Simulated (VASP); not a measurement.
# Gap, carriers and strain in TlCl (Pm-3m)

Aim: the gap of TlCl, the masses at its band edges and their response to strain. The start is a cell from a database of measured crystal structures.

Calculated with VASP 6.6.1; LDA; plane waves and PAW (Tl_d, Cl), in the first sound run; inputs show where later runs differ.

The database entry behind the starting cell differs from later determinations by our own check (0.1 to 0.3 % short, probably kX units), so it need not match the best structure at ambient conditions.

**1. The structure**

It takes space group Pm-3m (No. 221, cubic). Conventional cell: a = 3.834 Å, b = 3.834 Å, c = 3.834 Å, α = 90.00°, β = 90.00°, γ = 90.00°. Tl has 8 Cl at 3.32 Å nearest. Cl has 8 Tl at 3.32 Å nearest. Farther neighbours and most contacts between anions are not listed.

**2. Relaxation of the atoms**

The cell is kept as given; the atoms are relaxed first, so that no residual force shifts the band edges.

Contents of INCAR:

```
SYSTEM = TlCl
PREC = Accurate
ENCUT = 400
EDIFF = 1E-06
NELM = 100
ISMEAR = 0
SIGMA = 0.02
LREAL = .FALSE.
ALGO = Normal
GGA = CA
NBANDS = 16
LORBIT = 11
LWAVE = .FALSE.
LCHARG = .FALSE.
KPAR = 4
IBRION = 2
NSW = 40
ISIF = 2
EDIFFG = -0.005
```

Contents of POSCAR:

```
TlCl
1.0
    3.8340000000      0.0000000000      0.0000000000
    0.0000000000      3.8340000000      0.0000000000
    0.0000000000      0.0000000000      3.8340000000
Tl Cl
1 1
Direct
    0.0000000000      0.0000000000      0.0000000000
    0.5000000000      0.5000000000      0.5000000000
```

Contents of KPOINTS:

```
Automatic mesh
0
Gamma
8 8 8
0 0 0
```

PAW data sets: Tl_d and Cl (LDA family, release 64).

Run with:

```console
> mpirun -np 4 vasp_std
```

Output:

```text
[banner, memory and clock lines left out]
running    4 mpi-ranks, on    1 nodes
 distrk:  each k-point on    1 cores,    4 groups
 distr:  one band on    1 cores,    1 groups

 POSCAR found type information on POSCAR TlCl
 POSCAR found :  2 types and       2 ions
 LDA part: xc-table for (Slater(with rela. corr.)+CA(PZ))
 , standard interpolation
 POSCAR, INCAR and KPOINTS ok, starting setup
 FFT: planning ... GRIDC
 FFT: planning ... GRID_SOFT
 FFT: planning ... GRID
 WAVECAR not read
 entering main loop
       N       E                     dE             d eps       ncg     rms          rms(c)
DAV:   1     0.825748804866E+02    0.82575E+02   -0.87945E+03  1192   0.890E+02
DAV:   2    -0.445189811871E+01   -0.87027E+02   -0.84398E+02  1432   0.211E+02
DAV:   3    -0.729205384432E+01   -0.28402E+01   -0.28363E+01  1392   0.350E+01
DAV:   4    -0.731144000062E+01   -0.19386E-01   -0.19385E-01  1432   0.337E+00
DAV:   5    -0.731171730353E+01   -0.27730E-03   -0.27730E-03  1384   0.371E-01    0.314E+00
DAV:   6    -0.697780004994E+01    0.33392E+00   -0.63551E-01  1248   0.438E+00    0.204E+00
DAV:   7    -0.694996652549E+01    0.27834E-01   -0.89696E-02  1304   0.149E+00    0.122E+00
DAV:   8    -0.694390741321E+01    0.60591E-02   -0.17614E-02  1288   0.873E-01    0.269E-01
DAV:   9    -0.694353841109E+01    0.36900E-03   -0.16473E-03  1352   0.215E-01    0.107E-01
DAV:  10    -0.694357341653E+01   -0.35005E-04   -0.15490E-04  1296   0.679E-02    0.401E-02
DAV:  11    -0.694357063382E+01    0.27827E-05   -0.20083E-05  1320   0.259E-02    0.135E-02
DAV:  12    -0.694357086756E+01   -0.23374E-06   -0.11080E-06  1160   0.713E-03
   1 F= -.69435709E+01 E0= -.69435709E+01  d E =-.694357E+01
 curvature:   0.00 expect dE= 0.000E+00 dE for cont linesearch  0.000E+00
 trial: gam= 0.00000 g(F)=  0.000E+00 g(S)=  0.000E+00 ort = 0.000E+00 (trialstep = 0.100E+01)
 search vector abs. value=  0.100E-09
 reached required accuracy - stopping structural energy minimisation
```

It took 2.8 s on 4 MPI ranks of Intel Xeon 6975P-C (Granite Rapids), shared host; peak memory 0.56 GiB.

The logs omit lines about the potential files and the build; timing stands in the text.

From OUTCAR (step 2):

```text
ion  position               nearest neighbor table
   1  0.000  0.000  0.000-   2 3.32   2 3.32   2 3.32   2 3.32   2 3.32   2 3.32   2 3.32   2 3.32

  LATTYP: Found a simple cubic cell.
 ALAT       =     3.8340000000

 Subroutine GETGRP returns: Found 48 space group operations
 (whereof 48 operations were pure point group operations)

The static configuration has the point symmetry O_h .

 Found     35 irreducible k-points:

   k-points           NKPTS =     35   k-points in BZ     NKDIM =     35   number of bands    NBANDS=     16

   dimension x,y,z NGX =    28 NGY =   28 NGZ =   28
   dimension x,y,z NGXF=    56 NGYF=   56 NGZF=   56

   ENCUT  =  400.0 eV  29.40 Ry    5.42 a.u.   6.25  6.25  6.25*2*pi/ulx,y,z

   NELECT =      20.0000    total number of electrons

 k-points in reciprocal lattice and weights: Automatic mesh
   0.00000000  0.00000000  0.00000000       0.002
   0.12500000  0.00000000  0.00000000       0.012
   0.25000000  0.00000000  0.00000000       0.012
   0.37500000  0.00000000  0.00000000       0.012
   0.50000000  0.00000000  0.00000000       0.006
   0.12500000  0.12500000  0.00000000       0.023
   0.25000000  0.12500000  0.00000000       0.047
   0.37500000  0.12500000  0.00000000       0.047
   0.50000000  0.12500000  0.00000000       0.023
[...]
0.50000000  0.50000000  0.37500000       0.012
   0.50000000  0.50000000  0.50000000       0.002

 average (electrostatic) potential at core
       1 -85.5383       2 -95.4541

 E-fermi :   2.5729

 k-point     1 :       0.0000    0.0000    0.0000
  band No.  band energies     occupation
    ...
      6      -7.2058      2.00000
      7      -2.2084      2.00000
      8       0.9367      2.00000
      9       0.9367      2.00000
     10       0.9367      2.00000
     11      10.0842      0.00000
     12      10.0842      0.00000
     13      10.1154      0.00000
     14      10.1154      0.00000
     15      10.1154      0.00000
    ...

 k-point     2 :       0.1250    0.0000    0.0000
  band No.  band energies     occupation
    ...
      6      -7.2047      2.00000
      7      -2.3486      2.00000
      8       0.9987      2.00000
      9       0.9987      2.00000
     10       1.0564      2.00000
     11       8.5322      0.00000
     12       9.9307      0.00000
     13       9.9307      0.00000
     14      10.1797      0.00000
     15      11.2922      0.00000
    ...

 k-point     3 :       0.2500    0.0000    0.0000
  band No.  band energies     occupation
    ...
      6      -7.2019      2.00000
      7      -2.6711      2.00000
      8       1.1542      2.00000
      9       1.1542      2.00000
     10       1.4226      2.00000
     11       6.7244      0.00000
     12       9.4817      0.00000
     13       9.4817      0.00000
     14      10.4516      0.00000
     15      12.7588      0.00000
    ...

  Total       -1.1217710     -1.1217710     -1.1217710     -0.0000000     -0.0000000      0.0000000
  in kB      -31.8902891    -31.8902891    -31.8902891     -0.0000000     -0.0000000      0.0000000
  external PRESSURE =     -31.8902891 kB  Pullay stress =       0.0000000 kB

  energy-cutoff  :      400.00
  volume of cell :       56.36
      direct lattice vectors                 reciprocal lattice vectors
     3.834000000  0.000000000  0.000000000     0.260824204  0.000000000  0.000000000
     0.000000000  3.834000000  0.000000000     0.000000000  0.260824204  0.000000000
     0.000000000  0.000000000  3.834000000     0.000000000  0.000000000  0.260824204

 POSITION                                       TOTAL-FORCE (eV/Angst)
 -----------------------------------------------------------------------------------
      0.00000      0.00000      0.00000         0.000000      0.000000      0.000000
      1.91700      1.91700      1.91700         0.000000      0.000000      0.000000
 -----------------------------------------------------------------------------------
    total drift:                               -0.000000      0.000000      0.000000

  FREE ENERGIE OF THE ION-ELECTRON SYSTEM (eV)
  ---------------------------------------------------
  free  energy   TOTEN  =        -6.9435708676 eV

  energy  without entropy=       -6.9435708676  energy(sigma->0) =       -6.94357087

 reached required accuracy - stopping structural energy minimisation

 total charge
# of ion       s       p       d       tot
------------------------------------------
    1        1.302   0.128   9.659  11.089
    2        1.600   3.456   0.000   5.055
--------------------------------------------------
tot          2.902   3.584   9.659  16.144

[... 3 further parts left out ...]
```

CONTCAR:

```
TlCl
   1.00000000000000
     3.8340000000000001    0.0000000000000000    0.0000000000000000
     0.0000000000000000    3.8340000000000001    0.0000000000000000
     0.0000000000000000    0.0000000000000000    3.8340000000000001
  Tl              Cl
     1     1
Direct
     0.0000000000000000    0.0000000000000000    0.0000000000000000
     0.5000000000000000    0.5000000000000000    0.5000000000000000
```

The gap is read on the k-mesh alone, so it is an upper bound where the band edges lie off the mesh. The run keeps the 48 symmetry operations of its start, so it cannot find a distortion of lower symmetry.

The forces vanish from the start, and no atom moves.

Numbers from this step:

```
SCF cycles                     : 12
electrons                      : 20
bands                          : 16
irreducible k-points           : 35
symmetry operations            : 48
free energy (TOTEN)            : -6.944 eV
Fermi energy                   : 2.573 eV
pressure                       : -3.189 GPa
metallic                       : no
valence top at k               : 0.5, 0, 0
conduction bottom at k         : 0.5, 0, 0
least direct gap at k          : 0.5, 0, 0
gap on the k-mesh              : 1.842 eV
least direct gap on the k-mesh : 1.842 eV
```

**3. Bands on a dense mesh**

A dense even mesh and a path are solved together, since either alone can miss a band edge.

Changes to INCAR since step 2:

```diff
@@ -10,3 +10,3 @@
 GGA = CA
-NBANDS = 16
+NBANDS = 22
 LORBIT = 11
@@ -15,5 +15,2 @@
 KPAR = 4
-IBRION = 2
-NSW = 40
 ISIF = 2
-EDIFFG = -0.005
```

POSCAR is that of step 2.

Contents of KPOINTS:

```
Automatic mesh
0
Gamma
10 10 10
0 0 0
```

Contents of KPOINTS_OPT:

```
Line mode
24
Line-mode
Reciprocal
  0.00000000   0.00000000   0.00000000 GAMMA
  0.00000000   0.50000000   0.00000000 X

  0.00000000   0.50000000   0.00000000 X
  0.50000000   0.50000000   0.00000000 M

  0.50000000   0.50000000   0.00000000 M
  0.00000000   0.00000000   0.00000000 GAMMA

  0.00000000   0.00000000   0.00000000 GAMMA
  0.50000000   0.50000000   0.50000000 R

  0.50000000   0.50000000   0.50000000 R
  0.00000000   0.50000000   0.00000000 X

  0.50000000   0.50000000   0.00000000 M
  0.50000000   0.50000000   0.50000000 R
```

Run with:

```console
> mpirun -np 4 vasp_std
```

Output:

```text
[... set-up lines as in an earlier step ...]
 entering main loop
       N       E                     dE             d eps       ncg     rms          rms(c)
DAV:   1     0.881151489126E+02    0.88115E+02   -0.83034E+03  2544   0.648E+02
DAV:   2    -0.396601505133E+01   -0.92081E+02   -0.88310E+02  2948   0.182E+02
DAV:   3    -0.728684402173E+01   -0.33208E+01   -0.33056E+01  3058   0.294E+01
DAV:   4    -0.731144208998E+01   -0.24598E-01   -0.24596E-01  2724   0.300E+00
DAV:   5    -0.731177857951E+01   -0.33649E-03   -0.33649E-03  3090   0.341E-01    0.314E+00
DAV:   6    -0.697779417518E+01    0.33398E+00   -0.45641E-01  2728   0.319E+00    0.202E+00
DAV:   7    -0.695036043689E+01    0.27434E-01   -0.78533E-02  3010   0.113E+00    0.124E+00
DAV:   8    -0.694434436885E+01    0.60161E-02   -0.18987E-02  2608   0.664E-01    0.359E-01
DAV:   9    -0.694374422819E+01    0.60014E-03   -0.10450E-03  3018   0.136E-01    0.208E-01
DAV:  10    -0.694365754108E+01    0.86687E-04   -0.41277E-04  2800   0.754E-02    0.191E-02
DAV:  11    -0.694365493388E+01    0.26072E-05   -0.25649E-05  3014   0.207E-02    0.247E-02
DAV:  12    -0.694365477223E+01    0.16165E-06   -0.19847E-06  2554   0.617E-03
   1 F= -.69436548E+01 E0= -.69436548E+01  d E =-.340518E-19
 Start KPOINTS_OPT (optional k-point list driver)
k-point batch [1-56\144]
       N       E                     dE             ncg
DAV:   1     0.522355009294E+02   -0.21832E+05     2592
DAV:   2    -0.504413020419E+04   -0.50964E+04     2944
DAV:   3    -0.522511034724E+04   -0.18098E+03     2964
DAV:   4    -0.522638841198E+04   -0.12781E+01     2944
DAV:   5    -0.522640518701E+04   -0.16775E-01     3086
DAV:   6    -0.522640549453E+04   -0.30752E-03     2916
DAV:   7    -0.522640550137E+04   -0.68401E-05     3044
DAV:   8    -0.522640550157E+04   -0.20275E-06     2138
[...]
k-point batch [113-144\144]
       N       E                     dE             ncg
DAV:   1     0.157713346351E+05   -0.19518E+05     1496
DAV:   2     0.129082122565E+05   -0.28631E+04     1786
DAV:   3     0.128107658532E+05   -0.97446E+02     1750
DAV:   4     0.128101028979E+05   -0.66296E+00     1574
DAV:   5     0.128100940484E+05   -0.88496E-02     1754
DAV:   6     0.128100938814E+05   -0.16700E-03     1578
DAV:   7     0.128100938776E+05   -0.37453E-05     1646
DAV:   8     0.128100938775E+05   -0.14776E-06     1134
```

It took 11 s on 4 MPI ranks; peak memory 0.74 GiB; 38 s of CPU time.

OUTCAR, selected parts (step 3):

```text
The static configuration has the point symmetry O_h .

 Found     56 irreducible k-points:

   k-points           NKPTS =     56   k-points in BZ     NKDIM =     56   number of bands    NBANDS=     22

   NELECT =      20.0000    total number of electrons

 E-fermi :   2.5927

 k-point     1 :       0.0000    0.0000    0.0000
  band No.  band energies     occupation
    ...
      6      -7.2062      2.00000
      7      -2.2083      2.00000
      8       0.9373      2.00000
      9       0.9373      2.00000
     10       0.9373      2.00000
     11      10.0841      0.00000
     12      10.0841      0.00000
     13      10.1155      0.00000
     14      10.1155      0.00000
     15      10.1155      0.00000
    ...

 k-point     2 :       0.1000    0.0000    0.0000
  band No.  band energies     occupation
    ...
      6      -7.2055      2.00000
      7      -2.3001      2.00000
      8       0.9776      2.00000
      9       0.9776      2.00000
     10       1.0137      2.00000
     11       8.8821      0.00000
     12       9.9953      0.00000
     13       9.9953      0.00000
     14      10.1454      0.00000
     15      11.0504      0.00000
    ...

  Total       -1.1305399     -1.1305399     -1.1305399     -0.0000000      0.0000000      0.0000000
  in kB      -32.1395776    -32.1395776    -32.1395776     -0.0000000      0.0000000      0.0000000
  external PRESSURE =     -32.1395776 kB  Pullay stress =       0.0000000 kB

  FREE ENERGIE OF THE ION-ELECTRON SYSTEM (eV)
  ---------------------------------------------------
  free  energy   TOTEN  =        -6.9436547722 eV

  energy  without entropy=       -6.9436547722  energy(sigma->0) =       -6.94365477

[... 8 parts as in an earlier step ...]

[... 6 further parts left out ...]
```

This step gave:

```yaml
bands: 22
irreducible_k_points: 56
fermi_energy: 2.593 eV
pressure: -3.214 GPa
least_gap_on_mesh_and_path: 1.842 eV
least_direct_gap_on_mesh_and_path: 1.842 eV
```

The electronic bands at the labelled points (eV, zero at the valence-band top; v1 is the highest filled band, c1 the lowest empty one):

```tsv
point	v4	v3	v2	v1	c1	c2	c3	c4
Γ	-4.68	-1.54	-1.54	-1.54	7.61	7.61	7.64	7.64
0.48 of the way	-5.12	-1.34	-1.34	-1.09	4.40	7.05	7.05	7.95
X	-5.57	-1.08	-1.08	0.00	1.84	6.38	6.38	8.57
0.52 of the way	-4.94	-2.33	-1.13	-1.06	3.39	5.22	7.15	9.08
M	-3.48	-3.06	-3.06	-1.04	4.72	4.72	8.19	8.29
0.52 of the way	-5.02	-2.28	-1.21	-0.48	4.00	5.49	7.09	9.10
Γ	-4.68	-1.54	-1.54	-1.54	7.61	7.61	7.64	7.64
0.52 of the way	-4.66	-2.02	-2.02	-0.71	4.49	4.49	5.19	10.54
R	-2.25	-2.04	-2.04	-2.04	2.31	2.31	2.31	12.58
0.52 of the way	-4.51	-2.22	-1.58	-1.24	3.54	3.95	6.30	10.21
X	-5.57	-1.08	-1.08	0.00	1.84	6.38	6.38	8.57
jump to M	-3.48	-3.06	-3.06	-1.04	4.72	4.72	8.19	8.29
0.48 of the way	-3.04	-2.65	-2.65	-1.55	3.56	3.56	4.80	9.83
R	-2.25	-2.04	-2.04	-2.04	2.31	2.31	2.31	12.58
```

Of the projections kept (Tl, Cl), the largest for each band there; the rest of the weight can lie on other orbitals:

```tsv
point	v4	v3	v2	v1	c1	c2	c3	c4
Γ	Tl 0.87	Cl 0.96	Cl 0.96	Cl 0.96	Tl 1.00	Tl 1.00	Tl 0.79	Tl 0.79
X	Tl 0.75	Cl 0.98	Cl 0.98	Cl 0.65	Tl 0.79	Tl 1.00	Tl 1.00	-
M	Tl 1.00	Cl 0.89	Cl 0.89	Cl 1.00	Tl 0.54	Tl 0.54	Tl 0.59	Tl 1.00
Γ	Tl 0.87	Cl 0.96	Cl 0.96	Cl 0.96	Tl 1.00	Tl 1.00	Tl 0.79	Tl 0.79
R	Tl 1.00	Cl 0.94	Cl 0.94	Cl 0.94	Tl 1.00	Tl 1.00	Tl 1.00	Cl 0.69
X	Tl 0.75	Cl 0.98	Cl 0.98	Cl 0.65	Tl 0.79	Tl 1.00	Tl 1.00	-
```

The electronic bands as a text plot (rows in eV, shown from -5.6 to 7.6 only):

```
    7.4 |+++        +     ++++++++++
    6.8 |   +++   ++            +   +                +++   +
    6.3 | +    +++             ++   ++              +   ++
    5.7 |         +          +++     ++            +   +    +
    5.2 |  +       +++    +++ +       +++++           +
    4.6 |   +         ++++              +            +    +  +
    4.1 |            +   ++  +           + ++     + +      ++
    3.5 |    +      +      ++             +      + +++       ++
    3.0 |     +    +                       +++  +++   +       ++
    2.4 |         +                          +++++     +       ++
    1.9 |      +++                                      ++
    1.3 |
    0.8 |
    0.2 |       *                                        *
   -0.3 |     ** **         **        ***              **
   -0.9 |   ***************** **    **   *           ** ***
   -1.4 |*****   ** *     *  ********     **       ******  ***
   -2.0 |          * *   *    **     ************** ***       ***
   -2.5 |           *** *  ***               **** **        *****
   -3.1 |             *****                 *    *        ****
   -3.6 |              **                  *      *       *
   -4.2 |            **  *                *        *
   -4.7 |***        *     ****************          **
   -5.3 |   ********                                  ****
         Γ      X      M          Γ            R        X|M     R
```

At this level the gap is 1.84 eV. At -3.2 GPa the cell is away from the equilibrium volume of this level: left free, it would shrink.

[end of part 1 of 7]

[Lines on the potential files, build, host, timing and source positions are cut from VASP's logs without a mark.]

[Logs are printed without paths, hosts, clocks, repeated set-up lines and the standing remarks that a program may print on its own settings, such as how far it seeks lower states.]

[Hosts, paths, dates, database ids (printed as entryN), source tags and the programs' standing remarks are cut or masked in the printed files.]

[In band tables of VASP the shares of atoms and orbitals are scaled to a sum of 1 inside the atoms' spheres.]

[Gaps and slopes under strain along one axis are those of the sampled path and mesh points; where strain splits equal valleys, another of them can be the edge.]
